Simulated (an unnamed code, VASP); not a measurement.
# CO2: VASP beside the unnamed code

One calculation is typed for both programs; each brings its own data sets. How far apart do they land? The cell is taken from a series of runs on this material, whose earlier steps may have relaxed, scaled, displaced or heated it; both programs get it as it stands.

Calculated with the unnamed code; plane waves, with VASP 6.6.1 beside it; RPBE.

### 1. Starting point

The structure is tetragonal, space group I-42d (No. 122). Conventional cell: a = 4.013 Å, b = 4.013 Å, c = 6.024 Å, α = 90.00°, β = 90.00°, γ = 90.00°. Nearest to C lie 4 O at 1.41 Å. O has 2 C at 1.41 Å nearest. Farther neighbours and most contacts between anions are not listed.

Coordinates:

```
C O
1.0
    -2.00627    2.00627    3.01195
     2.00627   -2.00627    3.01195
     2.00627    2.00627   -3.01195
C O
2 4
Direct
  0.75000 0.25000 0.50000
  0.00000 0.00000 0.00000
  0.71374 0.12500 0.08874
  0.03626 0.62500 0.91126
  0.37500 0.28626 0.41126
  0.87500 0.96374 0.58874
```

### 2. VASP: zone-centre phonons, RPBE

Second derivatives magnify differences that forces hide, and they need a tight electronic threshold.

Lines of VASP's logs that name or quote its potential files are left out.

Input file INCAR:

```
SYSTEM = CO2
PREC = Accurate
ENCUT = 600
EDIFF = 1E-08
NELM = 120
ISMEAR = 0
SIGMA = 0.01
LREAL = .FALSE.
ALGO = Normal
GGA = RP
NBANDS = 22
LORBIT = 11
LWAVE = .FALSE.
LCHARG = .FALSE.
ISIF = 2
IBRION = 8
LASPH = .TRUE.
GGA_COMPAT = .FALSE.
EFERMI = MIDGAP
KPAR = 2
```

Input file POSCAR:

```
CO2
1.0
   -2.0062691700      2.0062691700      3.0119455772
    2.0062691700     -2.0062691700      3.0119455772
    2.0062691700      2.0062691700     -3.0119455772
C O
2 4
Direct
    0.7500000000      0.2500000000      0.5000000000
    0.0000000000      0.0000000000      0.0000000000
    0.7137375924      0.1250000000      0.0887375924
    0.0362624076      0.6250000000      0.9112624076
    0.3750000000      0.2862624076      0.4112624076
    0.8750000000      0.9637375924      0.5887375924
```

Input file KPOINTS:

```
Automatic mesh
0
Gamma
8 8 8
0 0 0
```

The projector-augmented-wave data sets are C and O (PBE family, release 64).

Command:

```console
mpirun -np 2 vasp_std
```

Numbers of over 12 decimals in the logs are rounded to 6 here.

Output:

```text
[banner, memory and clock lines left out]
running    2 mpi-ranks, on    1 nodes
 distrk:  each k-point on    1 cores,    2 groups
 distr:  one band on    1 cores,    1 groups

 POSCAR found type information on POSCAR C O
 POSCAR found :  2 types and       6 ions
|                                                                             |
|               ----> ADVICE to this user running VASP <----                  |
|                                                                             |
|     You enforced a specific xc type in the INCAR file but a different       |
|     [... a line on the potential file left out ...]
|     I HOPE YOU KNOW WHAT YOU ARE DOING!                                     |
|                                                                             |

 LDA part: xc-table for (Slater+PW92), standard interpolation
 POSCAR, INCAR and KPOINTS ok, starting setup
 FFT: planning ... GRIDC
 FFT: planning ... GRID_SOFT
 FFT: planning ... GRID
 WAVECAR not read
 entering main loop
       N       E                     dE             d eps       ncg     rms          rms(c)
DAV:   1     0.188650154739E+03    0.18865E+03   -0.20373E+04  2596   0.161E+03
DAV:   2    -0.351887904550E+02   -0.22384E+03   -0.21596E+03  3460   0.338E+02
DAV:   3    -0.438220560761E+02   -0.86333E+01   -0.85887E+01  3304   0.681E+01
DAV:   4    -0.439087347541E+02   -0.86679E-01   -0.86579E-01  3180   0.759E+00
DAV:   5    -0.439101561989E+02   -0.14214E-02   -0.14211E-02  3268   0.939E-01    0.130E+01
DAV:   6    -0.409687379027E+02    0.29414E+01   -0.88846E+00  3178   0.232E+01    0.533E+00
DAV:   7    -0.409860017155E+02   -0.17264E-01   -0.70560E-01  3136   0.636E+00    0.297E+00
DAV:   8    -0.409984540159E+02   -0.12452E-01   -0.82569E-02  2986   0.274E+00    0.509E-01
DAV:   9    -0.409976451374E+02    0.80888E-03   -0.18129E-02  3286   0.109E+00    0.194E-01
DAV:  10    -0.409981790309E+02   -0.53389E-03   -0.22834E-03  3166   0.395E-01    0.727E-02
DAV:  11    -0.409981797791E+02   -0.74816E-06   -0.33504E-04  3250   0.144E-01    0.198E-02
DAV:  12    -0.409982024507E+02   -0.22672E-04   -0.40678E-05  3088   0.536E-02    0.585E-03
DAV:  13    -0.409982030504E+02   -0.59973E-06   -0.38287E-06  3262   0.152E-02    0.355E-03
DAV:  14    -0.409982033305E+02   -0.28007E-06   -0.42698E-07  3214   0.579E-03    0.131E-03
DAV:  15    -0.409982034229E+02   -0.92397E-07   -0.47840E-08  3244   0.163E-03    0.626E-04
DAV:  16    -0.409982034996E+02   -0.76689E-07   -0.15290E-08  2138   0.989E-04    0.523E-05
DAV:  17    -0.409982034992E+02    0.33833E-09   -0.37996E-09  1658   0.466E-04
   1 F= -.40998203E+02 E0= -.40998203E+02  d E =0.000000E+00
 Linear response reoptimize wavefunctions to high precision
DAV:   1    -0.409982034847E+02    0.14490E-07   -0.39453E-10  1724   0.174E-04
DAV:   2    -0.409982034847E+02   -0.18190E-10   -0.53033E-11  1586   0.527E-05
 Linear response DOF=           5
 Linear response progress:
  Degree of freedom:   1/  5
       N       E                     dE             d eps       ncg     rms          rms(c)
RMM:   1    -0.123580088443E+00   -0.12358E+00    0.18657E-01 32601   0.286E+00
RMM:   2    -0.107479184716E+00    0.16101E-01   -0.86702E-03 19790   0.749E-01    0.186E-01
RMM:   3    -0.106829793490E+00    0.64939E-03   -0.70844E-04 20412   0.157E-01    0.117E-01
RMM:   4    -0.106541881973E+00    0.28791E-03   -0.10593E-04 19765   0.903E-02    0.489E-02
RMM:   5    -0.106497230489E+00    0.44651E-04   -0.53684E-05 19441   0.632E-02    0.795E-03
RMM:   6    -0.106483395988E+00    0.13835E-04   -0.44277E-06 20290   0.138E-02    0.193E-03
RMM:   7    -0.106483687157E+00   -0.29117E-06   -0.27339E-07 20743   0.367E-03    0.840E-04
RMM:   8    -0.106483017550E+00    0.66961E-06    0.42571E-08 19867   0.147E-03    0.217E-04
RMM:   9    -0.106483155428E+00   -0.13788E-06    0.29694E-08 20839   0.459E-04    0.699E-05
RMM:  10    -0.106483187362E+00   -0.31934E-07   -0.32773E-08 20409   0.204E-04    0.259E-05
RMM:  11    -0.106483217665E+00   -0.30303E-07   -0.31091E-08 20978   0.564E-05    0.630E-06
RMM:  12    -0.106483222858E+00   -0.51934E-08   -0.32284E-08 20446   0.342E-05    0.199E-06
 first order change of Fermi-energy   0.22241E-05
 force on displaced ion       1 direction 1 : -31.382  -0.001   0.000
 Linear response progress:
  Degree of freedom:   2/  5
       N       E                     dE             d eps       ncg     rms          rms(c)
RMM:   1    -0.116251066646E+00   -0.11625E+00    0.20063E-01 18436   0.274E+00
RMM:   2    -0.106721989991E+00    0.95291E-02   -0.74352E-03 11271   0.683E-01    0.187E-01
RMM:   3    -0.105874307397E+00    0.84768E-03   -0.94496E-04 11588   0.175E-01    0.113E-01
RMM:   4    -0.105504287563E+00    0.37002E-03   -0.14265E-04 11504   0.914E-02    0.477E-02
RMM:   5    -0.105407317597E+00    0.96970E-04   -0.56903E-05 11143   0.606E-02    0.923E-03
RMM:   6    -0.105396604369E+00    0.10713E-04   -0.31085E-06 11662   0.147E-02    0.167E-03
RMM:   7    -0.105394495945E+00    0.21084E-05   -0.49841E-07 12017   0.336E-03    0.863E-04
RMM:   8    -0.105393346729E+00    0.11492E-05    0.32274E-07 11406   0.158E-03    0.169E-04
RMM:   9    -0.105393469652E+00   -0.12292E-06    0.20015E-07 12138   0.487E-04    0.107E-04
RMM:  10    -0.105393508658E+00   -0.39006E-07   -0.14213E-08 11793   0.222E-04    0.116E-05
RMM:  11    -0.105393520496E+00   -0.11838E-07   -0.13444E-08 12206   0.485E-05    0.369E-06
RMM:  12    -0.105393531920E+00   -0.11424E-07   -0.75167E-08 12101   0.241E-05    0.124E-06
RMM:  13    -0.105393532353E+00   -0.43245E-09   -0.25957E-08 11303   0.164E-05    0.291E-07
 first order change of Fermi-energy  -0.13200E+01
 force on displaced ion       1 direction 3 :  -0.000   0.000 -32.802
 Linear response progress:
  Degree of freedom:   3/  5
       N       E                     dE             d eps       ncg     rms          rms(c)
RMM:   1    -0.378520562401E+00   -0.37852E+00    0.36458E-01 24372   0.410E+00
RMM:   2    -0.363110809508E+00    0.15410E-01   -0.12927E-02 18974   0.792E-01    0.317E-01
RMM:   3    -0.364332091850E+00   -0.12213E-02   -0.16298E-03 19641   0.243E-01    0.172E-01
RMM:   4    -0.366060941895E+00   -0.17289E-02   -0.58411E-04 19108   0.149E-01    0.552E-02
RMM:   5    -0.366536383435E+00   -0.47544E-03   -0.48445E-05 20779   0.451E-02    0.156E-02
RMM:   6    -0.366552539208E+00   -0.16156E-04   -0.16402E-06 21020   0.993E-03    0.440E-03
RMM:   7    -0.366543516529E+00    0.90227E-05    0.65181E-08 21140   0.412E-03    0.603E-04
RMM:   8    -0.366543505119E+00    0.11410E-07   -0.15842E-08 21424   0.942E-04    0.146E-04
RMM:   9    -0.366544596886E+00   -0.10918E-05   -0.10337E-08 21409   0.274E-04    0.507E-05
RMM:  10    -0.366545267598E+00   -0.67071E-06   -0.93560E-09 21013   0.138E-04    0.101E-05
RMM:  11    -0.366545255942E+00    0.11655E-07   -0.80511E-09 21370   0.527E-05    0.412E-06
RMM:  12    -0.366545296645E+00   -0.40702E-07   -0.18747E-08 21288   0.373E-05    0.663E-07
RMM:  13    -0.366545292663E+00    0.39817E-08   -0.40029E-09 18711   0.306E-05    0.298E-07
 first order change of Fermi-energy  -0.31304E-04
 force on displaced ion       3 direction 1 : -28.391  -0.001  13.185
 Linear response progress:
  Degree of freedom:   4/  5
       N       E                     dE             d eps       ncg     rms          rms(c)
RMM:   1    -0.383254568974E+00   -0.38325E+00    0.20168E-01 14810   0.392E+00
RMM:   2    -0.362473570706E+00    0.20781E-01   -0.11576E-02 11291   0.727E-01    0.344E-01
RMM:   3    -0.362710090914E+00   -0.23652E-03   -0.47160E-03 11280   0.410E-01    0.140E-01
RMM:   4    -0.363468189688E+00   -0.75810E-03   -0.18573E-04 11205   0.865E-02    0.769E-02
RMM:   5    -0.364362375745E+00   -0.89419E-03   -0.10632E-04 10298   0.678E-02    0.133E-02
RMM:   6    -0.364380793312E+00   -0.18418E-04   -0.16499E-05 11693   0.143E-02    0.444E-03
RMM:   7    -0.364360651091E+00    0.20142E-04   -0.24293E-06 11493   0.563E-03    0.912E-04
RMM:   8    -0.364366179694E+00   -0.55286E-05    0.13655E-06 12058   0.156E-03    0.401E-04
RMM:   9    -0.364365470432E+00    0.70926E-06   -0.22474E-07 11786   0.568E-04    0.125E-04
RMM:  10    -0.364365410063E+00    0.60369E-07   -0.11793E-07 12077   0.295E-04    0.409E-05
RMM:  11    -0.364365651877E+00   -0.24181E-06    0.84996E-08 11626   0.110E-04    0.122E-05
RMM:  12    -0.364365813828E+00   -0.16195E-06    0.63758E-08 12226   0.467E-05    0.463E-06
RMM:  13    -0.364365814926E+00   -0.10986E-08    0.76949E-08 11781   0.330E-05    0.757E-07
 first order change of Fermi-energy   0.80474E+00
 force on displaced ion       3 direction 2 :   0.000 -25.740   0.000
 Linear response progress:
  Degree of freedom:   5/  5
       N       E                     dE             d eps       ncg     rms          rms(c)
RMM:   1    -0.379219477606E+00   -0.37922E+00    0.26415E-01 24363   0.395E+00
RMM:   2    -0.366981860999E+00    0.12238E-01   -0.12076E-02 19214   0.726E-01    0.276E-01
RMM:   3    -0.368508382693E+00   -0.15265E-02   -0.11757E-03 19547   0.213E-01    0.152E-01
RMM:   4    -0.370468952317E+00   -0.19606E-02   -0.48773E-04 18544   0.141E-01    0.442E-02
RMM:   5    -0.370927748681E+00   -0.45880E-03   -0.34847E-05 20536   0.392E-02    0.121E-02
RMM:   6    -0.370935072200E+00   -0.73235E-05   -0.20920E-06 20391   0.107E-02    0.176E-03
RMM:   7    -0.370938821777E+00   -0.37496E-05   -0.54423E-08 20903   0.209E-03    0.566E-04
RMM:   8    -0.370940059721E+00   -0.12379E-05    0.33610E-10 21129   0.822E-04    0.174E-04
RMM:   9    -0.370939634546E+00    0.42517E-06    0.10982E-10 21121   0.311E-04    0.533E-05
RMM:  10    -0.370940168287E+00   -0.53374E-06   -0.84633E-09 20159   0.152E-04    0.116E-05
RMM:  11    -0.370940279297E+00   -0.11101E-06   -0.11791E-08 21278   0.511E-05    0.586E-06
RMM:  12    -0.370940245078E+00    0.34219E-07    0.67218E-09 20769   0.339E-05    0.122E-06
RMM:  13    -0.370940252795E+00   -0.77176E-08   -0.25764E-09 19489   0.249E-05    0.372E-07
 first order change of Fermi-energy   0.15027E-04
 force on displaced ion       3 direction 3 :  13.183   0.003 -20.756
 Linear response finished
```

(Continued in part 2 of 2.)

[Lines on the potential files, build, host, timing and source positions are cut from VASP's logs without a mark.]

[Logs are printed without paths, hosts, clocks, repeated set-up lines and the standing remarks that a program may print on its own settings, such as how far it seeks lower states.]

[Hosts, paths, dates, database ids (printed as entryN), source tags and the programs' standing remarks are cut or masked in the printed files.]

[VASP runs that did not converge can be left out without a line of their own.]
